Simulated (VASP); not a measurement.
# K7Be2P4 (a cell with a defect) in VASP: notebook, part 2 of 2

VASP 6.6.1. Earlier steps stand in the parts before.

## Step 4: Single point, PBE

File INCAR:

```
SYSTEM = K7Be2P4
ALGO = Fast
EDIFF = 1E-6
ENCUT = 520
GGA = PE
ISIF = 2
ISMEAR = 1
LASPH = .TRUE.
LCHARG = .FALSE.
LREAL = .FALSE.
LWAVE = .FALSE.
NBANDS = 56
NELM = 60
PREC = Accurate
SIGMA = 0.15
```

File KPOINTS:

```
k-points
0
G
  3 2 2
  0 0 0
```

File POSCAR:

```
K7Be2P4
1.0
    5.6175939400      0.0000000000      0.0000000000
   -5.6175939400      9.7299581100     -0.0000019300
    0.0000000000     -3.2433177000      8.4216966400
P K Be
4 7 2
Direct
    0.1178083457      0.0909975791      0.2602041215
    0.8755829332      0.4067815161      0.7482313902
    0.0994359402      0.5612391655      0.2145042929
    0.9250928601      0.9490922807      0.7945296676
    0.3936109718      0.3748401242      0.1113614944
    0.5982971312      0.1146382856      0.8709408015
    0.1802687587      0.2036750428      0.6296292327
    0.8225289105      0.3065115495      0.3755020784
    0.4028093413      0.8760005382      0.1556827260
    0.6008381768      0.6277098235      0.8356684540
   -0.0843607398      0.7551499209      0.4605013245
    0.0173539646      0.0150848436      0.0270922878
   -0.0090914794      0.4888633443     -0.0189858485
```

Command:

```bash
$ cat potpaw_PBE.64/P/POTCAR potpaw_PBE.64/K_sv/POTCAR potpaw_PBE.64/Be/POTCAR > POTCAR
$ mpirun -np 1 vasp_std > vasp.out
```

It took 5.5 min on 1 thread of Intel Xeon 6975P-C (Granite Rapids), shared host; peak memory 0.62 GiB.

Results (log left out):

```
Free energy            : -39.9924 eV
Pressure               : 0.4 GPa
Largest force          : 0.213 eV/Å
Band gap on the k mesh : none (metal or under the smearing width)
```

Forces on the atoms (eV/Å):
```
P    0.026 -0.025  0.032
P   -0.010 -0.013  0.011
P    0.035  0.013  0.065
P    0.026 -0.004 -0.019
K    0.015 -0.013 -0.022
K    0.015 -0.020 -0.022
K    0.010 -0.001  0.022
K   -0.002  0.014  0.011
K    0.005  0.005  0.000
K    0.022  0.004 -0.013
K   -0.174  0.058 -0.109
Be   0.013 -0.019  0.001
Be   0.021  0.004  0.044
```

Stress tensor (GPa, compression positive):
```
-0.16  0.01 -0.21
 0.01  0.03  0.03
-0.21  0.03  1.23
```

Levels at points of the mesh, in eV from the Fermi level:
| k point | band 42 | band 43 | band 44 | band 45 | band 46 | band 47 |
| --- | --- | --- | --- | --- | --- | --- |
| (0.00, 0.00, 0.00) | -0.07 | -0.03 | 0.02 | 1.27 | 2.59 | 2.87 |
| (0.00, 0.50, 0.00) | -0.25 | -0.05 | 0.00 | 2.14 | 2.23 | 2.82 |
| (0.00, 0.00, 0.50) | -0.07 | -0.05 | -0.03 | 2.08 | 2.37 | 2.47 |
| (0.00, 0.50, 0.50) | -0.22 | -0.07 | -0.02 | 2.50 | 2.57 | 2.74 |

Caveat: the k mesh is coarse (spacing up to 0.44 Å⁻¹), so the values aren't converged.

## Step 5: Single point, PBE

File INCAR:

```
SYSTEM = K7Be2P4
PREC = Accurate
ENCUT = 520
EDIFF = 1E-6
ISMEAR = 1
SIGMA = 0.15
LREAL = .False.
LASPH = .True.
NELM = 100
ALGO = Fast
ISIF = 2
LWAVE = .False.
LCHARG = .True.
GGA = PE
LELF = .True.
LVHAR = .True.
NBANDS = 56
```

File KPOINTS:

```
Automatic mesh
0
Gamma
  3 2 2
  0 0 0
```

File POSCAR:

```
K7Be2P4
1.0
    5.6175939400      0.0000000000      0.0000000000
   -5.6175939400      9.7299581100     -0.0000019300
    0.0000000000     -3.2433177000      8.4216966400
P K Be
4 7 2
Direct
    0.1087796953      0.0894536278      0.2588399067
    0.8797208849      0.4050826273      0.7565299552
    0.1069549180      0.5718028632      0.2247568613
    0.9339689564      0.9478515903      0.7913409986
    0.3871891943      0.3712280905      0.1042040285
    0.5940829662      0.1054018637      0.8583163836
    0.1866446478      0.2060371139      0.6299415218
    0.8225675474      0.3138212708      0.3805636492
    0.3989146762      0.8790100745      0.1525824013
    0.6061045775      0.6271194464      0.8272602907
   -0.1672897616      0.7609745551      0.4246301691
    0.0168831673      0.0141645657      0.0246869528
   -0.0028979154      0.4925474709     -0.0100898967
```

Command:

```bash
$ cat potpaw_PBE.64/P/POTCAR potpaw_PBE.64/K_sv/POTCAR potpaw_PBE.64/Be/POTCAR > POTCAR
$ mpirun -np 1 vasp_std > vasp.out
```

Run time: 6 min. Hardware: 1 thread of Intel Xeon 6975P-C (Granite Rapids), shared host; peak memory 0.61 GiB.

The run converged. Its results:

| Quantity | Value |
| --- | --- |
| Free energy | -40.1542 eV |
| Pressure | 0.2 GPa |
| Largest force | 0.180 eV/Å |
| Band gap on the k mesh | none (metal or under the smearing width) |

Forces in eV/Å, atoms in the order of the input:
```
P    0.008 -0.018  0.016
P    0.004 -0.015  0.021
P    0.017  0.022  0.049
P    0.025 -0.018 -0.021
K    0.009 -0.007 -0.011
K    0.022 -0.022 -0.030
K    0.018 -0.002  0.019
K   -0.001  0.017  0.010
K   -0.005  0.007 -0.003
K    0.025  0.003 -0.021
K   -0.151  0.049 -0.084
Be   0.011 -0.022 -0.003
Be   0.018  0.006  0.059
```

Stress tensor (GPa, compression positive):
```
-0.26  0.00 -0.06
 0.00 -0.02 -0.04
-0.06 -0.04  0.78
```

Levels at points of the mesh, in eV from the Fermi level:
```tsv
k point	band 41	band 42	band 43	band 44	band 45	band 46	band 47	band 48
(0.00, 0.00, 0.00)	-0.56	-0.06	-0.03	0.00	1.29	2.58	2.89	3.21
(0.00, 0.50, 0.00)	-0.37	-0.26	-0.05	0.00	2.21	2.27	2.80	3.00
(0.00, 0.00, 0.50)	-0.48	-0.08	-0.06	-0.01	2.06	2.39	2.53	2.88
(0.00, 0.50, 0.50)	-0.36	-0.23	-0.06	-0.03	2.55	2.60	2.73	2.84
```

Caveat: the k mesh is coarse (spacing up to 0.44 Å⁻¹), so the values aren't converged.

## Step 6: Single point, PBE

File INCAR:

```
SYSTEM = K7Be2P4
  ALGO = Fast
  EDIFF = 1E-6
  ENCUT = 520
  GGA = PE
  ISIF = 2
  ISMEAR = 1
  LASPH = .True.
  LCHARG = .False.
  LREAL = .False.
  LWAVE = .False.
  NBANDS = 56
  NELM = 100
  PREC = Accurate
  SIGMA = 0.15
```

File KPOINTS:

```
k-points
0
Gamma
  3 2 2
  0 0 0
```

File POSCAR:

```
K7Be2P4
1.0
    5.6175939400      0.0000000000      0.0000000000
   -5.6175939400      9.7299581100     -0.0000019300
    0.0000000000     -3.2433177000      8.4216966400
P K Be
4 7 2
Direct
    0.0894006972      0.0888438752      0.2577188736
    0.9046958488      0.4041774721      0.7631438242
    0.0814765007      0.5808828355      0.2334793338
    0.9441020274      0.9444297478      0.7883223662
    0.3734688656      0.3727966917      0.1058965619
    0.5957542858      0.0959682511      0.8434493059
    0.2079762712      0.2075262565      0.6322987669
    0.8187317114      0.3183452417      0.3843252438
    0.3789118590      0.8782489471      0.1386094447
    0.6225669098      0.6221464451      0.8101472295
   -0.2239290899      0.7759089297      0.4044785324
    0.0132795120      0.0131233953      0.0225630337
   -0.0033627724      0.4960088500     -0.0021677393
```

Potentials or basis: VASP PAW PBE potentials, release 64 (P, K_sv, Be).

Command:

```bash
$ cat potpaw_PBE.64/P/POTCAR potpaw_PBE.64/K_sv/POTCAR potpaw_PBE.64/Be/POTCAR > POTCAR
$ mpirun -np 1 vasp_std > vasp.out
```

Run time: 6.3 min. Hardware: 1 thread of Intel Xeon 6975P-C (Granite Rapids), shared host; peak memory 0.6 GiB.

The run converged. Its results:

```yaml
Free_energy: -40.2152 eV
Pressure: 0.1 GPa
Largest_force: 0.010 eV/Å
Band_gap_on_the_k_mesh: none (metal or under the smearing width)
```

Forces in eV/Å, atoms in the order of the input:
```
P   -0.001 -0.002  0.005
P    0.001  0.002  0.010
P    0.000  0.003  0.008
P   -0.001 -0.007  0.002
K    0.001  0.000 -0.003
K    0.000  0.001 -0.001
K    0.001  0.001 -0.001
K    0.000  0.001 -0.005
K    0.000 -0.001  0.001
K   -0.001  0.000  0.000
K    0.000  0.002 -0.008
Be   0.001  0.002 -0.004
Be  -0.001 -0.002 -0.006
```

Stress tensor (GPa, compression positive):
```
-0.24  0.01  0.00
 0.01 -0.04 -0.05
 0.00 -0.05  0.49
```

Levels at points of the mesh, in eV from the Fermi level:
| k point | band 40 | band 41 | band 42 | band 43 | band 44 | band 45 | band 46 | band 47 | band 48 | band 49 |
| --- | --- | --- | --- | --- | --- | --- | --- | --- | --- | --- |
| (0.00, 0.00, 0.00) | -0.75 | -0.57 | -0.06 | -0.03 | 0.01 | 1.30 | 2.54 | 2.91 | 3.19 | 3.38 |
| (0.00, 0.50, 0.00) | -0.78 | -0.36 | -0.28 | -0.05 | 0.00 | 2.21 | 2.30 | 2.77 | 2.93 | 3.22 |
| (0.00, 0.00, 0.50) | -0.75 | -0.48 | -0.08 | -0.07 | -0.01 | 2.06 | 2.34 | 2.57 | 2.89 | 3.38 |
| (0.00, 0.50, 0.50) | -0.78 | -0.37 | -0.23 | -0.06 | -0.02 | 2.53 | 2.62 | 2.70 | 2.82 | 3.32 |

Caveat: the k mesh is coarse (spacing up to 0.44 Å⁻¹), so the values aren't converged.
